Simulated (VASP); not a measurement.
Wanted: the native input for a VASP 6.6.1 run.

```yaml
Task: single point
Functional: PBEsol
Potentials_or_basis: VASP PAW PBE potentials, release 64 (K_sv, Cd, F)
Cutoff: 520 eV
k_mesh: 6 × 6 × 6
Occupations: gaussian, width 0.05 eV
Spin: no spin polarisation
Dipole_correction: no
Further_INCAR_settings: ALGO = Normal; EDIFF = 1e-06; NBANDS = 29
```

The structure of KCdF3 lies in POSCAR:

```
KCdF3
1.0
    4.3820890200      0.0000000000      0.0000000000
    0.0000000000      4.3820890200      0.0000000000
    0.0000000000      0.0000000000      4.3820890200
K Cd F
1 1 3
Direct
    0.0000000000      0.0000000000      0.0000000000
    0.4885899169      0.5000000000      0.5000000000
    0.0000000000      0.5000000000      0.5000000000
    0.5000000000      0.0000000000      0.5000000000
    0.5000000000      0.5000000000      0.0000000000
```

This cell differs from its parent crystal: all Cd atoms moved +0.050 Å, as atom 2 towards its neighbour atom 3 (F) at 2.191 Å.

These files were run (other wordings do the same):

INCAR

```
PREC     = Accurate       # precision mode
ENCUT    = 520            # plane-wave cutoff, eV
EDIFF    = 1E-6           # SCF threshold, eV
ISMEAR   = 0              # smearing method
SIGMA    = 0.05           # smearing width, eV
LREAL    = False          # projectors in reciprocal space
LASPH    = True           # aspherical terms in the spheres
NELM     = 60             # most SCF steps
ALGO     = Normal         # electronic algorithm
ISIF     = 2              # what is computed and relaxed
LWAVE    = False          # write WAVECAR
LCHARG   = False          # write CHGCAR
GGA      = PS             # functional
NBANDS   = 29             # bands
```

KPOINTS

```
regular mesh
0
Gamma
  6 6 6
```

Potentials or basis: VASP PAW PBE potentials, release 64 (K_sv, Cd, F).

Run with:

```console
$ cat potpaw_PBE.64/K_sv/POTCAR potpaw_PBE.64/Cd/POTCAR potpaw_PBE.64/F/POTCAR > POTCAR
$ mpirun -np 1 vasp_std > vasp.out
```

Results of the run:

```json
{
  "Pressure": "0.8 GPa",
  "Largest force": "0.533 eV/Å",
  "Band gap on the k mesh": "2.94 eV, indirect (least direct gap 4.70 eV)"
}
```

Caveat: the cell differs from its parent crystal (all Cd atoms moved +0.050 Å, as atom 2 towards its neighbour atom 3 (F) at 2.191 Å); the PAW data sets were made with another functional, which shifts forces and pressure a little.

Run time: 51 s on 1 thread of Intel(R) Xeon(R) Platinum 8559C (Emerald Rapids), on a shared host, peak memory 0.26 GiB.
